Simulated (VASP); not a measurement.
# K2TaNbO6 (Fm-3m) in VASP: notebook

K2TaNbO6 is run at these levels: PBEsol; tasks: single point, relaxation of cell and atoms.

Everything below comes from runs of VASP 6.6.1. Logs are shortened: lines on timing, memory, paths and dates and some standing lists are left out, and cuts for length are marked.

### 1 The cell of the first run

The structure is cubic, space group Fm-3m (No. 225). Conventional cell: a = 7.972 Å, b = 7.972 Å, c = 7.972 Å, α = 90.00°, β = 90.00°, γ = 90.00°. K (site symmetry -43m) has 12 O at 2.82 Å and 4 Ta at 3.45 Å and 4 Nb at 3.45 Å within 3.7 Å. Within 2.6 Å of Ta (site symmetry m-3m) lie 6 O at 1.99 Å. Nb (site symmetry m-3m) has 6 O at 1.99 Å within 2.6 Å. Within 2.6 Å of O (site symmetry 4mm) lie 1 Ta at 1.99 Å and 1 Nb at 1.99 Å.

### 2 Single point, PBEsol

INCAR

```
ALGO     = Normal         # electronic algorithm
EDIFF    = 1E-6           # SCF threshold, eV
ENCUT    = 600            # plane-wave cutoff, eV
GGA      = PS             # functional
GGA_COMPAT= False        
ISIF     = 2              # what is computed and relaxed
ISMEAR   = 1              # smearing method
LASPH    = True           # aspherical terms in the spheres
LCHARG   = False          # write CHGCAR
LREAL    = False          # projectors in reciprocal space
LWAVE    = False          # write WAVECAR
NBANDS   = 50             # bands
NELM     = 120            # most SCF steps
PREC     = Accurate       # precision mode
SIGMA    = 0.05           # smearing width, eV
```

KPOINTS

```
k-points
0
Gamma
  10 10 10
```

POSCAR

```
K2TaNbO6
1.0
    0.0000000000      3.9859945306      3.9859945306
    3.9859945306      0.0000000000      3.9859945306
    3.9859945306      3.9859945306      0.0000000000
K Ta Nb O
2 1 1 6
Direct
    0.2500000000      0.2500000000      0.2500000000
    0.7500000000      0.7500000000      0.7500000000
    0.5000000000      0.5000000000      0.5000000000
    0.0000000000      0.0000000000      0.0000000000
    0.7499957156      0.2500042844      0.2500042844
    0.2500042844      0.2500042844      0.7499957156
    0.7499957156      0.7499957156      0.2500042844
    0.7499957156      0.2500042844      0.7499957156
    0.2500042844      0.7499957156      0.2500042844
    0.2500042844      0.7499957156      0.7499957156
```

Potentials or basis: VASP PAW PBE potentials, release 64 (K_sv, Ta_pv, Nb_sv, O).

Launch:

```console
> cat potpaw_PBE.64/K_sv/POTCAR potpaw_PBE.64/Ta_pv/POTCAR potpaw_PBE.64/Nb_sv/POTCAR potpaw_PBE.64/O/POTCAR > POTCAR
> mpirun -np 1 vasp_std > vasp.out
```

OUTCAR:

```text
EDIFF = 1E-6
   ENCUT = 600
   GGA = PS
   ISIF = 2
   ISMEAR = 1
   LASPH = True
   LREAL = False
   NELM = 120
   PREC = Accurate

 ion  position               nearest neighbor table
   1  0.250  0.250  0.250-   5 2.82   6 2.82   9 2.82   6 2.82   8 2.82  10 2.82   7 2.82   9 2.82
                            10 2.82   5 2.82   7 2.82   8 2.82   3 3.45   3 3.45   3 3.45   3 3.45
   2  0.750  0.750  0.750-   6 2.82   9 2.82  10 2.82   5 2.82   6 2.82   8 2.82   5 2.82   7 2.82
                             9 2.82   7 2.82   8 2.82  10 2.82   3 3.45   3 3.45   3 3.45   3 3.45
   3  0.500  0.500  0.500-   5 1.99   6 1.99   7 1.99   8 1.99   9 1.99  10 1.99   1 3.45   1 3.45
                             1 3.45   2 3.45   1 3.45   2 3.45   2 3.45   2 3.45
   4  0.000  0.000  0.000-   5 1.99   6 1.99   7 1.99   8 1.99   9 1.99  10 1.99
   5  0.750  0.250  0.250-   3 1.99   4 1.99   1 2.82   1 2.82   2 2.82   2 2.82
   6  0.250  0.250  0.750-   3 1.99   4 1.99   1 2.82   1 2.82   2 2.82   2 2.82
   7  0.750  0.750  0.250-   3 1.99   4 1.99   2 2.82   1 2.82   1 2.82   2 2.82
   8  0.750  0.250  0.750-   3 1.99   4 1.99   2 2.82   1 2.82   1 2.82   2 2.82
   9  0.250  0.750  0.250-   3 1.99   4 1.99   1 2.82   1 2.82   2 2.82   2 2.82
  10  0.250  0.750  0.750-   3 1.99   4 1.99   2 2.82   1 2.82   1 2.82   2 2.82

  LATTYP: Found a face centered cubic cell.
 ALAT       =     7.9719890612

  Lattice vectors:

 A1 = (   0.0000000000,   3.9859945306,   3.9859945306)
 A2 = (   3.9859945306,   0.0000000000,   3.9859945306)
 A3 = (   3.9859945306,   3.9859945306,   0.0000000000)

Analysis of symmetry for initial positions (statically):
=====================================================================
 Subroutine PRICEL returns:
 Original cell was already a primitive cell.

 Routine SETGRP: Setting up the symmetry group for a
 face centered cubic supercell.

 Subroutine GETGRP returns: Found 48 space group operations
 (whereof 48 operations were pure point group operations)
 out of a pool of 48 trial point group operations.

The static configuration has the point symmetry O_h .

Analysis of symmetry for dynamics (positions and initial velocities):
=====================================================================
 Subroutine PRICEL returns:
 Original cell was already a primitive cell.

 Routine SETGRP: Setting up the symmetry group for a
 face centered cubic supercell.

 Subroutine GETGRP returns: Found 48 space group operations
 (whereof 48 operations were pure point group operations)
 out of a pool of 48 trial point group operations.

[... 128 lines left out ...]
   NUPDOWN=      -1.0000    fix difference up-down
   EMIN   =  10.00;   EMAX   =-10.00  energy-range for DOS
   EFERMI =   0.00;   METHOD = LEGACY
   ISMEAR =     1;   SIGMA  =   0.05  broadening in eV -4-tet -1-fermi 0-gaus
   EFERMI_NEDOS =   21; number of points for ismear=-14 and -15
   IALGO  =     38    algorithm
   IMIX   =      4    mixing-type and parameters
     AMIX     =   0.40;   BMIX     =  1.00
     AMIX_MAG =   1.60;   BMIX_MAG =  1.00
  volume/ion in A,a.u.               =      12.67        85.47
  Fermi-wavevector in a.u.,A,eV,Ry     =   1.392814  2.632036 26.394347  1.939930
  Thomas-Fermi vector in A             =   2.516520
   LORBIT       =      0    0 simple, 1 ext, 2 COOP (PROOUT), +10 PAW based schemes
   GGA     = PS    functional components
   LHFCALC =     F    Hartree Fock is set to
   AEXX    =    0.0000 exact exchange contribution
   IVDW    =     0    specifies the selected vdW correction
   LEPSILON=     F    determine dielectric tensor
   LRPA    =     F    only Hartree local field effects (RPA)
 non-spin polarized calculation
 Methfessel and Paxton  Order N= 1 SIGMA  =   0.05
  energy-cutoff  :      600.00
  volume of cell :      126.66
 maximum number of plane-waves:      4279
 NGX is ok and might be reduce to    48
   NGX = 23   NGY = 23   NGZ = 23

 number of electron      78.0000007 magnetization

 Free energy of the ion-electron system (eV)
  ---------------------------------------------------
  ext. energy  EPLUGINS =         0.00000000
  ---------------------------------------------------
  free energy    TOTEN  =       -83.63199912 eV

  energy without entropy =      -83.63265693  energy(sigma->0) =      -83.63221839

 E-fermi :   2.4866     XC(G=0): -11.1360

 val. band max:        2.4778310813   @ k =   0.0000   0.0000   0.0000
 cond. band min:       4.2463515224   @ k =   0.0000   0.0000   0.0000
 fundamental gap:      1.7685204411
 Fermi energy:         2.4866396864

 k-point     1 :       0.0000    0.0000    0.0000
  band No.  band energies     occupation
      1     -52.2822      2.00000
      2     -31.6063      2.00000
      3     -31.6063      2.00000
      4     -31.6063      2.00000
      5     -28.4634      2.00000
      6     -28.4634      2.00000
[... 1261 lines left out ...]
     49      11.4283      0.00000
     50      11.6099      0.00000

 [... further k-points ...]

------------------------ aborting loop because EDIFF is reached ----------------------------------------

  FORCE on cell =-STRESS in cart. coord.  units (eV):
  Direction    XX          YY          ZZ          XY          YZ          ZX
  --------------------------------------------------------------------------------------
  -------------------------------------------------------------------------------------
  Total        0.1356192      0.1356192      0.1356192      0.0000000      0.0000000      0.0000000
  in kB        1.7155033      1.7155033      1.7155033      0.0000000      0.0000000      0.0000000
  external PRESSURE =       1.7155033 kB  Pullay stress =       0.0000000 kB

 VOLUME and BASIS-vectors are now :
 -----------------------------------------------------------------------------
  energy-cutoff  :      600.00
  volume of cell :      126.66
      direct lattice vectors                 reciprocal lattice vectors
     0.000000000  3.985994531  3.985994531    -0.125439209  0.125439209  0.125439209
     3.985994531  0.000000000  3.985994531     0.125439209 -0.125439209  0.125439209
     3.985994531  3.985994531  0.000000000     0.125439209  0.125439209 -0.125439209

 POSITION                                       TOTAL-FORCE (eV/Angst)
 -----------------------------------------------------------------------------------
      1.99300      1.99300      1.99300        -0.000000      0.000000      0.000000
      5.97899      5.97899      5.97899        -0.000000     -0.000000     -0.000000
      3.98599      3.98599      3.98599        -0.000000      0.000000      0.000000
      0.00000      0.00000      0.00000        -0.000000      0.000000     -0.000000
      1.99303      3.98599      3.98599        -0.075925      0.000000      0.000000
      3.98599      3.98599      1.99303        -0.000000      0.000000     -0.075925
      3.98599      3.98599      5.97896        -0.000000      0.000000      0.075925
      3.98599      5.97896      3.98599        -0.000000      0.075925      0.000000
      3.98599      1.99303      3.98599        -0.000000     -0.075925      0.000000
      5.97896      3.98599      3.98599         0.075925      0.000000      0.000000
 -----------------------------------------------------------------------------------
    total drift:                               -0.000000     -0.000000     -0.000000

  FREE ENERGIE OF THE ION-ELECTRON SYSTEM (eV)
  ---------------------------------------------------
  free  energy   TOTEN  =       -83.6319991220 eV

  energy  without entropy=      -83.6326569332  energy(sigma->0) =      -83.63221839
```

stdout:

```text
POSCAR found type information on POSCAR K TaNbO
 POSCAR found :  4 types and      10 ions
 scaLAPACK will be used
 -----------------------------------------------------------------------------
|                                                                             |
|                                                                             |
|     You enforced a specific xc type in the INCAR file but a different       |
|     I HOPE YOU KNOW WHAT YOU ARE DOING!                                     |
|                                                                             |
 -----------------------------------------------------------------------------

 LDA part: xc-table for (Slater+PW92), standard interpolation
 POSCAR, INCAR and KPOINTS ok, starting setup
 FFT: planning ... GRIDC
 FFT: planning ... GRID_SOFT
 FFT: planning ... GRID
 WAVECAR not read
 entering main loop
```

It took 4 min on 1 thread of Intel Xeon 6975P-C (Granite Rapids), shared host; peak memory 0.55 GiB.

What came out:

```
Free energy            : -83.6320 eV
Pressure               : 0.2 GPa
Band gap on the k mesh : 1.77 eV
```

Levels at points of the mesh, in eV from the valence-band top:
```tsv
k point	band 36	band 37	band 38	band 39	band 40	band 41	band 42	band 43
(0.00, 0.00, 0.00)	-0.64	0.00	0.00	0.00	1.77	1.77	1.77	5.98
(0.50, 0.00, 0.00)	-0.85	-0.85	-0.58	-0.57	3.65	3.80	3.80	4.40
(0.50, 0.50, 0.00)	-1.45	-0.86	-0.86	-0.04	1.91	4.24	4.24	5.02
```

Caveat: the PAW data sets were made with another functional, which shifts forces and pressure a little; spin-orbit coupling is left out, which moves the levels of the heavy elements.

### 3 Relaxation of cell and atoms, PBEsol

This run uses another cell than the first one, of 13.23 Å³/atom.

INCAR

```
SYSTEM = K2TaNbO6
ALGO     = Normal         ! electronic algorithm
EDIFF    = 1E-7           ! SCF threshold, eV
EDIFFG   = -0.02          ! ionic threshold
ENCUT    = 600            ! plane-wave cutoff, eV
GGA      = PS             ! functional
GGA_COMPAT= .False.      
IBRION   = 2              ! ionic algorithm
ISIF     = 3              ! what is computed and relaxed
ISMEAR   = 1              ! smearing method
LASPH    = .True.         ! aspherical terms in the spheres
LCHARG   = .False.        ! write CHGCAR
LREAL    = .False.        ! projectors in reciprocal space
LWAVE    = .False.        ! write WAVECAR
NELM     = 120            ! most SCF steps
NELMIN   = 4            
NSW      = 80             ! ionic steps
PREC     = Accurate       ! precision mode
SIGMA    = 0.05           ! smearing width, eV
```

KPOINTS

```
k-points
0
Gamma
  10 10 10
  0 0 0
```

POSCAR

```
K2TaNbO6
1.0
    0.0000000000      4.0444300000      4.0444300000
    4.0444300000      0.0000000000      4.0444300000
    4.0444300000      4.0444300000      0.0000000000
K Ta Nb O
2 1 1 6
Direct
    0.2500000000      0.2500000000      0.2500000000
    0.7500000000      0.7500000000      0.7500000000
    0.5000000000      0.5000000000      0.5000000000
    0.0000000000      0.0000000000      0.0000000000
    0.7490300000      0.2509700000      0.2509700000
    0.2509700000      0.2509700000      0.7490300000
    0.7490300000      0.7490300000      0.2509700000
    0.7490300000      0.2509700000      0.7490300000
    0.2509700000      0.7490300000      0.2509700000
    0.2509700000      0.7490300000      0.7490300000
```

Potentials or basis: VASP PAW PBE potentials, release 64 (K_sv, Ta_pv, Nb_sv, O).

Launch:

```console
> cat potpaw_PBE.64/K_sv/POTCAR potpaw_PBE.64/Ta_pv/POTCAR potpaw_PBE.64/Nb_sv/POTCAR potpaw_PBE.64/O/POTCAR > POTCAR
> mpirun -np 1 vasp_std > vasp.out
```

Wall time 20 min (1 thread of Intel Xeon 6975P-C (Granite Rapids), shared host); peak memory 0.58 GiB.

The run converged. Its results:

| Property | Result |
| --- | --- |
| Free energy | -83.6445 eV |
| Relaxed volume | 12.67 Å³/atom |
| Relaxed cell | a = 5.637 Å, b = 5.637 Å, c = 5.637 Å, α = 60.00°, β = 60.00°, γ = 60.00° |
| Space group after relaxing (to 0.1 Å) | Fm-3m (No. 225) |
| Energy gained by relaxing | 14.7 meV/atom |
| Ionic steps | 6 |
| Pressure after relaxing | 0.1 GPa |
| Band gap on the k mesh | 1.77 eV |

Forces in eV/Å, atoms in the order of the input:
```
K    0.000  0.000  0.000
K    0.000  0.000  0.000
Ta   0.000  0.000  0.000
Nb   0.000  0.000  0.000
O    0.003  0.000  0.000
O    0.000  0.000  0.003
O    0.000  0.000 -0.003
O    0.000 -0.003  0.000
O    0.000  0.003  0.000
O   -0.003  0.000  0.000
```

The path:
| step | energy change (eV) | largest force (eV/Å) | pressure (GPa) | volume (Å³) |
| --- | --- | --- | --- | --- |
| 1 | 0.0000 | 0.3395 | -7.57 | 132.31 |
| 2 | 0.0521 | 0.3160 | 10.70 | 120.70 |
| 3 | -0.1464 | 0.0911 | 0.03 | 126.74 |
| 4 | -0.1464 | 0.0849 | 0.20 | 126.63 |
| 5 | -0.1463 | 0.1010 | -0.02 | 126.75 |
| 6 | -0.1469 | 0.0028 | 0.09 | 126.69 |

Final structure:
```xyz
10
Lattice="0.0000 3.9863 3.9863 3.9863 0.0000 3.9863 3.9863 3.9863 0.0000" Properties=species:S:1:pos:R:3 pbc="T T T"
K     1.9931    1.9931    1.9931
K     5.9794    5.9794    5.9794
Ta    3.9863    3.9863    3.9863
Nb    3.9863    3.9863    0.0000
O     1.9915    3.9863    3.9863
O     3.9863    3.9863    1.9915
O     3.9863    3.9863    5.9810
O     3.9863    5.9810    3.9863
O     3.9863    1.9915    3.9863
O     5.9810    3.9863    3.9863
```

Levels at points of the mesh, in eV from the valence-band top:
| k point | band 36 | band 37 | band 38 | band 39 | band 40 | band 41 | band 42 | band 43 |
| --- | --- | --- | --- | --- | --- | --- | --- | --- |
| (0.00, 0.00, 0.00) | -0.64 | 0.00 | 0.00 | 0.00 | 1.77 | 1.77 | 1.77 | 5.98 |
| (0.50, 0.00, 0.00) | -0.84 | -0.84 | -0.58 | -0.57 | 3.67 | 3.81 | 3.81 | 4.38 |
| (0.50, 0.50, 0.00) | -1.45 | -0.86 | -0.86 | -0.04 | 1.91 | 4.26 | 4.26 | 5.00 |

Caveat: the PAW data sets were made with another functional, which shifts forces and pressure a little; spin-orbit coupling is left out, which moves the levels of the heavy elements. A k mesh can miss the band edges.

### 4 Single point, PBEsol

INCAR

```
ALGO     = Normal         # electronic algorithm
EDIFF    = 1E-6           # SCF threshold, eV
ENCUT    = 600            # plane-wave cutoff, eV
GGA      = PS             # functional
GGA_COMPAT= False        
ISIF     = 2              # what is computed and relaxed
ISMEAR   = 1              # smearing method
LASPH    = True           # aspherical terms in the spheres
LCHARG   = False          # write CHGCAR
LREAL    = False          # projectors in reciprocal space
LWAVE    = False          # write WAVECAR
NBANDS   = 50             # bands
NELM     = 120            # most SCF steps
PREC     = Accurate       # precision mode
SIGMA    = 0.05           # smearing width, eV
```

KPOINTS

```
k-points
0
Gamma
  10 10 10
```

POSCAR

```
K2TaNbO6
1.0
    0.0000000000      3.9859945232      3.9859945232
    3.9859945232      0.0000000000      3.9859945232
    3.9859945232      3.9859945232      0.0000000000
K Ta Nb O
2 1 1 6
Direct
    0.2500000000      0.2500000000      0.2500000000
    0.7500000000      0.7500000000      0.7500000000
    0.5000000000      0.5000000000      0.5000000000
    0.0000000000      0.0000000000      0.0000000000
    0.7499957163      0.2500042837      0.2500042837
    0.2500042837      0.2500042837      0.7499957163
    0.7499957163      0.7499957163      0.2500042837
    0.7499957163      0.2500042837      0.7499957163
    0.2500042837      0.7499957163      0.2500042837
    0.2500042837      0.7499957163      0.7499957163
```

Launch:

```console
> cat potpaw_PBE.64/K_sv/POTCAR potpaw_PBE.64/Ta_pv/POTCAR potpaw_PBE.64/Nb_sv/POTCAR potpaw_PBE.64/O/POTCAR > POTCAR
> mpirun -np 1 vasp_std > vasp.out
```

Wall time 7.8 min (1 thread of Intel Xeon Platinum 8488C (Sapphire Rapids), shared host); peak memory 0.54 GiB.

Results (log left out):

* Free energy: -83.6320 eV
* Pressure: 0.2 GPa
* Band gap on the k mesh: 1.77 eV

Levels at points of the mesh, in eV from the valence-band top:
| k point | band 36 | band 37 | band 38 | band 39 | band 40 | band 41 | band 42 | band 43 |
| --- | --- | --- | --- | --- | --- | --- | --- | --- |
| (0.00, 0.00, 0.00) | -0.64 | 0.00 | 0.00 | 0.00 | 1.77 | 1.77 | 1.77 | 5.98 |
| (0.50, 0.00, 0.00) | -0.85 | -0.85 | -0.58 | -0.57 | 3.65 | 3.80 | 3.80 | 4.40 |
| (0.50, 0.50, 0.00) | -1.45 | -0.86 | -0.86 | -0.04 | 1.91 | 4.24 | 4.24 | 5.02 |

Caveat: the PAW data sets were made with another functional, which shifts forces and pressure a little; spin-orbit coupling is left out, which moves the levels of the heavy elements. A k mesh can miss the band edges.
